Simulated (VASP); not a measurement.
# Li4Co3TeO8 (R-3m) in VASP: relaxation of the atoms with PBEsol+U

Aim: the relaxation of the atoms of Li4Co3TeO8 with PBEsol+U.

Program: VASP 6.6.1. These are calculated values, not measurements. Logs are shortened: lines on timing, memory, paths and dates and some standing lists are left out, and cuts for length are marked.

### 1 The cell of the first run

It takes space group R-3m (No. 166, trigonal). Conventional cell: a = 6.101 Å, b = 6.101 Å, c = 14.626 Å, α = 90.00°, β = 90.00°, γ = 120.00°. Within 2.6 Å of Te (site symmetry -3m) lie 6 O at 1.98 Å. Within 2.7 Å of Co (site symmetry 2/m) lie 6 O at 2.05 to 2.17 Å. O (site symmetry m) has 1 Te at 1.98 Å and 3 Li at 2.13 to 2.31 Å and 2 Co at 2.17 Å within 2.6 Å. Within 2.7 Å of O (site symmetry 3m) lie 3 Co at 2.05 Å and 3 Li at 2.24 Å. Within 2.8 Å of Li (site symmetry 2/m) lie 6 O at 2.13 to 2.24 Å. Li (site symmetry -3m) has 6 O at 2.31 Å within 3.0 Å.

### 2 Relaxation of the atoms, PBEsol+U, collinear spin, ferromagnetic start

The input, INCAR:

```
PREC = Accurate
ENCUT = 520
EDIFF = 1E-6
ISMEAR = -1
SIGMA = 0.02
LREAL = Auto
LASPH = True
NELM = 150
ALGO = Normal
ISIF = 2
LWAVE = False
LCHARG = False
ISPIN = 2
MAGMOM = 0 3.7 3.7 3.7 0 0 0 0 0 0 0 0 0 0 0 0
LORBIT = 11
LMAXMIX = 4
LDAU = True
LDAUTYPE = 2
LDAUL = -1 2 -1 -1
LDAUU = 0 3.3 0 0
LDAUJ = 0 0 0 0
LDAUPRINT = 1
GGA = PS
IBRION = 2
NSW = 60
EDIFFG = -0.03
KPAR = 4
```

The input, KPOINTS:

```
regular mesh
0
Gamma
  4 4 4
```

The input, POSCAR:

```
Li4Co3TeO8
1.0
    3.0505090700      1.7612122327      4.8751857161
   -3.0505090700      1.7612122327      4.8751857161
    0.0000000000     -3.5224244655      4.8751857161
Te Co O Li
1 3 8 4
Direct
    0.0000000000      0.0000000000      0.0000000000
    0.5000000000      0.0000000000      0.5000000000
    0.0000000000      0.5000000000      0.5000000000
    0.5000000000      0.5000000000      0.0000000000
    0.2307430000      0.7733470000      0.2307430000
    0.7733470000      0.2307430000      0.2307430000
    0.2307430000      0.2307430000      0.7733470000
    0.7692570000      0.2266530000      0.7692570000
    0.7390520000      0.7390520000      0.7390520000
    0.2266530000      0.7692570000      0.7692570000
    0.7692570000      0.7692570000      0.2266530000
    0.2609480000      0.2609480000      0.2609480000
    0.0000000000      0.5000000000      0.0000000000
    0.5000000000      0.0000000000      0.0000000000
    0.0000000000      0.0000000000      0.5000000000
    0.5000000000      0.5000000000      0.5000000000
```

Potentials or basis: VASP PAW PBE potentials, release 64 (Te, Co, O, Li_sv).

Run with:

```
cat potpaw_PBE.64/Te/POTCAR potpaw_PBE.64/Co/POTCAR potpaw_PBE.64/O/POTCAR potpaw_PBE.64/Li_sv/POTCAR > POTCAR
mpirun -np 4 vasp_std > vasp.out
```

OUTCAR:

```text
PREC = Accurate
   ENCUT = 520
   EDIFF = 1E-6
   ISMEAR = -1
   LREAL = Auto
   LASPH = True
   NELM = 150
   ISIF = 2
   ISPIN = 2
   LORBIT = 11
   GGA = PS
   IBRION = 2
   NSW = 60
   EDIFFG = -0.03

 ion  position               nearest neighbor table
   1  0.000  0.000  0.000-   7 1.98  11 1.98   5 1.98   8 1.98  10 1.98   6 1.98  13 3.01  14 3.01
                            13 3.01  14 3.01  15 3.01  15 3.01   4 3.05   4 3.05   2 3.05   2 3.05
   2  0.500  0.000  0.500-   9 2.05  12 2.05  10 2.17   6 2.17  11 2.17   7 2.17   3 3.05   3 3.05
                             1 3.05   4 3.05   1 3.05   4 3.05
   3  0.000  0.500  0.500-   9 2.05  12 2.05   5 2.17   8 2.17  11 2.17   7 2.17   2 3.05   2 3.05
                             1 3.05   1 3.05   4 3.05   4 3.05
   4  0.500  0.500  0.000-   9 2.05  12 2.05   8 2.17   5 2.17  10 2.17   6 2.17   1 3.05   1 3.05
                             2 3.05   2 3.05   3 3.05   3 3.05
   5  0.231  0.773  0.231-   1 1.98  14 2.13  15 2.13   3 2.17   4 2.17
   6  0.773  0.231  0.231-   1 1.98  13 2.13  15 2.13   2 2.17   4 2.17
   7  0.231  0.231  0.773-   1 1.98  13 2.13  14 2.13   2 2.17   3 2.17
   8  0.769  0.227  0.769-   1 1.98  14 2.13  15 2.13   3 2.17   4 2.17
   9  0.739  0.739  0.739-   4 2.05   3 2.05   2 2.05  15 2.24  14 2.24  13 2.24
  10  0.227  0.769  0.769-   1 1.98  13 2.13  15 2.13   2 2.17   4 2.17
  11  0.769  0.769  0.227-   1 1.98  13 2.13  14 2.13   2 2.17   3 2.17
  12  0.261  0.261  0.261-   4 2.05   3 2.05   2 2.05  15 2.24  14 2.24  13 2.24
  13  0.000  0.500  0.000-   6 2.13  10 2.13   7 2.13  11 2.13   9 2.24  12 2.24   1 3.01   1 3.01

  14  0.500  0.000  0.000-   5 2.13   8 2.13   7 2.13  11 2.13   9 2.24  12 2.24   1 3.01   1 3.01

  15  0.000  0.000  0.500-   5 2.13   6 2.13   8 2.13  10 2.13   9 2.24  12 2.24   1 3.01   1 3.01

  16  0.500  0.500  0.500-

  LATTYP: Found a trigonal (rhomboedric) cell.
 ALAT       =     6.0145581618
 COS(alpha) =     0.4855215608

  Lattice vectors:

 A1 = (   3.0505090700,   1.7612122327,   4.8751857161)
 A2 = (  -3.0505090700,   1.7612122327,   4.8751857161)
 A3 = (   0.0000000000,  -3.5224244655,   4.8751857161)

Analysis of symmetry for initial positions (statically):
=====================================================================
 Subroutine PRICEL returns:
 Original cell was already a primitive cell.

 Routine SETGRP: Setting up the symmetry group for a
 trigonal (rhombohedral) supercell.

 Subroutine GETGRP returns: Found 12 space group operations
 (whereof 12 operations were pure point group operations)
 out of a pool of 12 trial point group operations.

The static configuration has the point symmetry D_3d.

Analysis of symmetry for dynamics (positions and initial velocities):
=====================================================================
 Subroutine PRICEL returns:
 Original cell was already a primitive cell.

 Routine SETGRP: Setting up the symmetry group for a
 trigonal (rhombohedral) supercell.

 Subroutine GETGRP returns: Found 12 space group operations
 (whereof 12 operations were pure point group operations)
 out of a pool of 12 trial point group operations.

The dynamic configuration has the point symmetry D_3d.

Analysis of structural, dynamic, and magnetic symmetry:
=====================================================================
 Subroutine PRICEL returns:
 Original cell was already a primitive cell.

 Routine SETGRP: Setting up the symmetry group for a
 trigonal (rhombohedral) supercell.

 Subroutine GETGRP returns: Found 12 space group operations
 (whereof 12 operations were pure point group operations)
 out of a pool of 12 trial point group operations.

The overall configuration has the point symmetry D_3d.

 Subroutine INISYM returns: Found 12 space group operations
 (whereof 12 operations are pure point group operations),
 and found     1 'primitive' translations

----------------------------------------------------------------------------------------

                                     Primitive cell

  volume of cell :     157.1544

  direct lattice vectors                    reciprocal lattice vectors
     3.050509070  1.761212233  4.875185716     0.163907069  0.094631790  0.068373464
    -3.050509070  1.761212233  4.875185716    -0.163907069  0.094631790  0.068373464
     0.000000000 -3.522424465  4.875185716     0.000000000 -0.189263581  0.068373464
[... 97 lines left out ...]
   LASPH  =      T    aspherical Exc in radial PAW
   ENCUT  =  520.0 eV  38.22 Ry    6.18 a.u.  11.18 11.18 11.18*2*pi/ulx,y,z
   NELM   =    150;   NELMIN=  2; NELMDL= -5     # of ELM steps
   EDIFF  = 0.1E-05   stopping-criterion for ELM
   LREAL  =      T    real-space projection
   EDIFFG = -.3E-01   stopping-criterion for IOM
   NSW    =     60    number of steps for IOM
   IBRION =      2    ionic relax: 0-MD 1-quasi-New 2-CG
   NFREE  =      1    steps in history (QN), initial steepest desc. (CG)
   ISIF   =      2    stress and relaxation
   ISYM   =      2    0-nonsym 1-usesym 2-fastsym
   POTIM  = 0.5000    time-step for ionic-motion
   TEBEG  =    0.0;   TEEND  =   0.0 temperature during run
   PSTRESS=    0.0 pullay stress
   NELECT =      93.0000    total number of electrons
   NUPDOWN=      -1.0000    fix difference up-down
   EMIN   =  10.00;   EMAX   =-10.00  energy-range for DOS
   EFERMI =   0.00;   METHOD = LEGACY
   ISMEAR =    -1;   SIGMA  =   0.02  broadening in eV -4-tet -1-fermi 0-gaus
   EFERMI_NEDOS =   21; number of points for ismear=-14 and -15
   IALGO  =     38    algorithm
   IMIX   =      4    mixing-type and parameters
     AMIX     =   0.40;   BMIX     =  1.00
     AMIX_MAG =   1.60;   BMIX_MAG =  1.00
  volume/ion in A,a.u.               =       9.82        66.28
  Fermi-wavevector in a.u.,A,eV,Ry     =   1.374444  2.597322 25.702710  1.889096
  Thomas-Fermi vector in A             =   2.499870
   LORBIT       =     11    0 simple, 1 ext, 2 COOP (PROOUT), +10 PAW based schemes
 LDA+U is selected, type is set to LDAUTYPE =  2
   angular momentum for each species LDAUL =    -1    2   -1   -1
   U (eV)           for each species LDAUU =   0.0  3.3  0.0  0.0
   J (eV)           for each species LDAUJ =   0.0  0.0  0.0  0.0
   GGA     = PS    functional components
   LHFCALC =     F    Hartree Fock is set to
   AEXX    =    0.0000 exact exchange contribution
   IVDW    =     0    specifies the selected vdW correction
   LEPSILON=     F    determine dielectric tensor
   LRPA    =     F    only Hartree local field effects (RPA)
 conjugate gradient relaxation of ions
 spin polarized calculation
  energy-cutoff  :      520.00
  volume of cell :      157.15
 maximum number of plane-waves:      4251
 NGX is ok and might be reduce to    48
   NGX = 23   NGY = 23   NGZ = 23

--------------------------------------- Ionic step        1  -------------------------------------------

 number of electron      92.9999970 magnetization      11.3160221

 number of electron      92.9999978 magnetization       8.9999480

 Free energy of the ion-electron system (eV)
  ---------------------------------------------------
  ext. energy  EPLUGINS =         0.00000000
  ---------------------------------------------------
  free energy    TOTEN  =       -94.09948860 eV

  energy without entropy =      -94.09948860  energy(sigma->0) =      -94.09948860

------------------------ aborting loop because EDIFF is reached ----------------------------------------

  FORCE on cell =-STRESS in cart. coord.  units (eV):
  Direction    XX          YY          ZZ          XY          YZ          ZX
  --------------------------------------------------------------------------------------
  -------------------------------------------------------------------------------------
  Total       -6.4823081     -6.4823081     -6.2281180      0.0000000      0.0000000      0.0000000
  in kB      -66.0866626    -66.0866626    -63.4952128      0.0000000      0.0000000      0.0000000
  external PRESSURE =     -65.2228460 kB  Pullay stress =       0.0000000 kB
[... 386 lines left out ...]
--------------------------------------- Ionic step        7  -------------------------------------------

 number of electron      92.9999991 magnetization       9.0000002

 Free energy of the ion-electron system (eV)
  ---------------------------------------------------
  ext. energy  EPLUGINS =         0.00000000
  ---------------------------------------------------
  free energy    TOTEN  =       -94.13921027 eV

  energy without entropy =      -94.13921027  energy(sigma->0) =      -94.13921027

 E-fermi :   5.9433     XC(G=0): -11.1575

 val. band max:        5.5114750526   @ k =   0.0000   0.0000   0.0000
 cond. band min:       6.3274894510   @ k =   0.0000   0.0000   0.0000
 fundamental gap:      0.8160143984
 Fermi energy:         5.9433038700

 spin component 1

 k-point     1 :       0.0000    0.0000    0.0000
  band No.  band energies     occupation
      1     -39.9037      1.00000
      2     -38.2115      1.00000
      3     -38.1990      1.00000
      4     -38.1990      1.00000
      5     -15.5625      1.00000
      6     -13.4827      1.00000
[... 782 lines left out ...]
     57      12.5888      0.00000
     58      12.5888      0.00000
 Fermi energy:         5.9433038700

 spin component 2

 k-point     1 :       0.0000    0.0000    0.0000
  band No.  band energies     occupation
      1     -39.9078      1.00000
      2     -38.2033      1.00000
      3     -38.1909      1.00000
      4     -38.1909      1.00000
      5     -15.4538      1.00000
      6     -13.3568      1.00000
[... 782 lines left out ...]
     57      12.9897      0.00000
     58      12.9897      0.00000
 [bands above 58 left out]

------------------------ aborting loop because EDIFF is reached ----------------------------------------

  FORCE on cell =-STRESS in cart. coord.  units (eV):
  Direction    XX          YY          ZZ          XY          YZ          ZX
  --------------------------------------------------------------------------------------
  -------------------------------------------------------------------------------------
  Total       -4.9011336     -4.9011336     -4.1823208     -0.0000000      0.0000000     -0.0000000
  in kB      -49.9667027    -49.9667027    -42.6384590     -0.0000000      0.0000000     -0.0000000
  external PRESSURE =     -47.5239548 kB  Pullay stress =       0.0000000 kB
[... 31 lines left out ...]
  FREE ENERGIE OF THE ION-ELECTRON SYSTEM (eV)
  ---------------------------------------------------
  free  energy   TOTEN  =       -94.1392102673 eV

  energy  without entropy=      -94.1392102673  energy(sigma->0) =      -94.13921027

 reached required accuracy - stopping structural energy minimisation

 total charge

# of ion       s       p       d       tot
------------------------------------------
    1        1.235   1.558   0.493   3.286
    2        0.327   0.401   7.148   7.876
    3        0.327   0.401   7.148   7.876
    4        0.327   0.401   7.148   7.876
    5        1.564   3.446   0.000   5.010
    6        1.564   3.446   0.000   5.010
[... 8 lines left out ...]
   15        2.014   0.051   0.000   2.065
   16        2.001   0.029   0.000   2.030
--------------------------------------------------
tot         22.733  30.471  21.938  75.142

 magnetization (x)

# of ion       s       p       d       tot
------------------------------------------
    1       -0.012  -0.000  -0.002  -0.014
    2        0.017   0.011   2.656   2.685
    3        0.017   0.011   2.656   2.685
    4        0.017   0.011   2.656   2.685
    5        0.007   0.064   0.000   0.071
    6        0.007   0.064   0.000   0.071
[... 8 lines left out ...]
   15        0.001   0.003   0.000   0.004
   16       -0.001  -0.001   0.000  -0.002
--------------------------------------------------
tot          0.105   0.751   7.967   8.823
```

Wall time 13 min (4 MPI ranks of Intel Xeon 6975P-C (Granite Rapids), shared host); peak memory 0.54 GiB.

What came out:

- Free energy: -94.1392 eV
- Energy gained by relaxing: 2.5 meV/atom
- Ionic steps: 7
- Largest force after relaxing: 0.028 eV/Å
- Band gap on the k mesh: 0.82 eV, direct
- Net moment: 9.00 μB per cell
- Site moments: Te -0.01; Co +2.69; O +0.07, +0.17; Li +0.00, -0.00 μB
- Valence electrons inside the program's atomic spheres: Te 3.29; Co 7.88; O 5.01, 4.97; Li 2.06, 2.03

Forces on the atoms (eV/Å):
```
Te   0.000  0.000  0.000
Co   0.000  0.000  0.000
Co   0.000  0.000  0.000
Co   0.000  0.000  0.000
O   -0.021  0.012  0.016
O    0.021  0.012  0.016
O    0.000 -0.024  0.016
O    0.021 -0.012 -0.016
O    0.000  0.000 -0.020
O   -0.021 -0.012 -0.016
O    0.000  0.024 -0.016
O    0.000  0.000  0.020
Li   0.000  0.000  0.000
Li   0.000  0.000  0.000
Li   0.000  0.000  0.000
Li   0.000  0.000  0.000
```

The path:
```tsv
step	energy change (eV)	largest force (eV/Å)	pressure (GPa)
1	0.0000	0.4203	-6.52
2	-0.0345	0.2011	-5.12
3	-0.0360	0.1435	-4.76
4	-0.0388	0.0721	-4.77
5	-0.0391	0.0428	-4.78
6	-0.0391	0.0401	-4.80
7	-0.0397	0.0284	-4.75
```

Final structure:
```yaml
crystal:
  lattice:
    - [3.05051, 1.76121, 4.87519]
    - [-3.05051, 1.76121, 4.87519]
    - [0.00000, -3.52242, 4.87519]
  atoms:
    - { symbol: Te, position: [0.00000, 0.00000, 0.00000] }
    - { symbol: Co, position: [0.50000, 0.00000, 0.50000] }
    - { symbol: Co, position: [0.00000, 0.50000, 0.50000] }
    - { symbol: Co, position: [0.50000, 0.50000, 0.00000] }
    - { symbol: O, position: [0.22918, 0.77244, 0.22918] }
    - { symbol: O, position: [0.77244, 0.22918, 0.22918] }
    - { symbol: O, position: [0.22918, 0.22918, 0.77244] }
    - { symbol: O, position: [0.77082, 0.22756, 0.77082] }
    - { symbol: O, position: [0.73617, 0.73617, 0.73617] }
    - { symbol: O, position: [0.22756, 0.77082, 0.77082] }
    - { symbol: O, position: [0.77082, 0.77082, 0.22756] }
    - { symbol: O, position: [0.26383, 0.26383, 0.26383] }
    - { symbol: Li, position: [0.00000, 0.50000, 0.00000] }
    - { symbol: Li, position: [0.50000, 0.00000, 0.00000] }
    - { symbol: Li, position: [0.00000, 0.00000, 0.50000] }
    - { symbol: Li, position: [0.50000, 0.50000, 0.50000] }
```

Eigenvalues of the final occupation matrices:
```csv
site,spin,trace,eigenvalues
site 2 d,1,4.92,0.95 0.97 0.97 1.01 1.02
site 2 d,2,2.26,0.06 0.12 0.20 0.93 0.95
site 3 d,1,4.92,0.95 0.97 0.97 1.01 1.02
site 3 d,2,2.26,0.06 0.12 0.20 0.93 0.95
site 4 d,1,4.92,0.95 0.97 0.97 1.01 1.02
site 4 d,2,2.26,0.06 0.12 0.20 0.93 0.95
```

Caveat: the cutoff is under 1.25 times the usual one of these potentials, so pressure, stress and relaxed cells hold a basis-set (Pulay) error; the PAW data sets were made with another functional, which shifts forces and pressure a little; spin-orbit coupling is left out, which moves the levels of the heavy elements. The state reached can hang on the start; a lower one may exist.
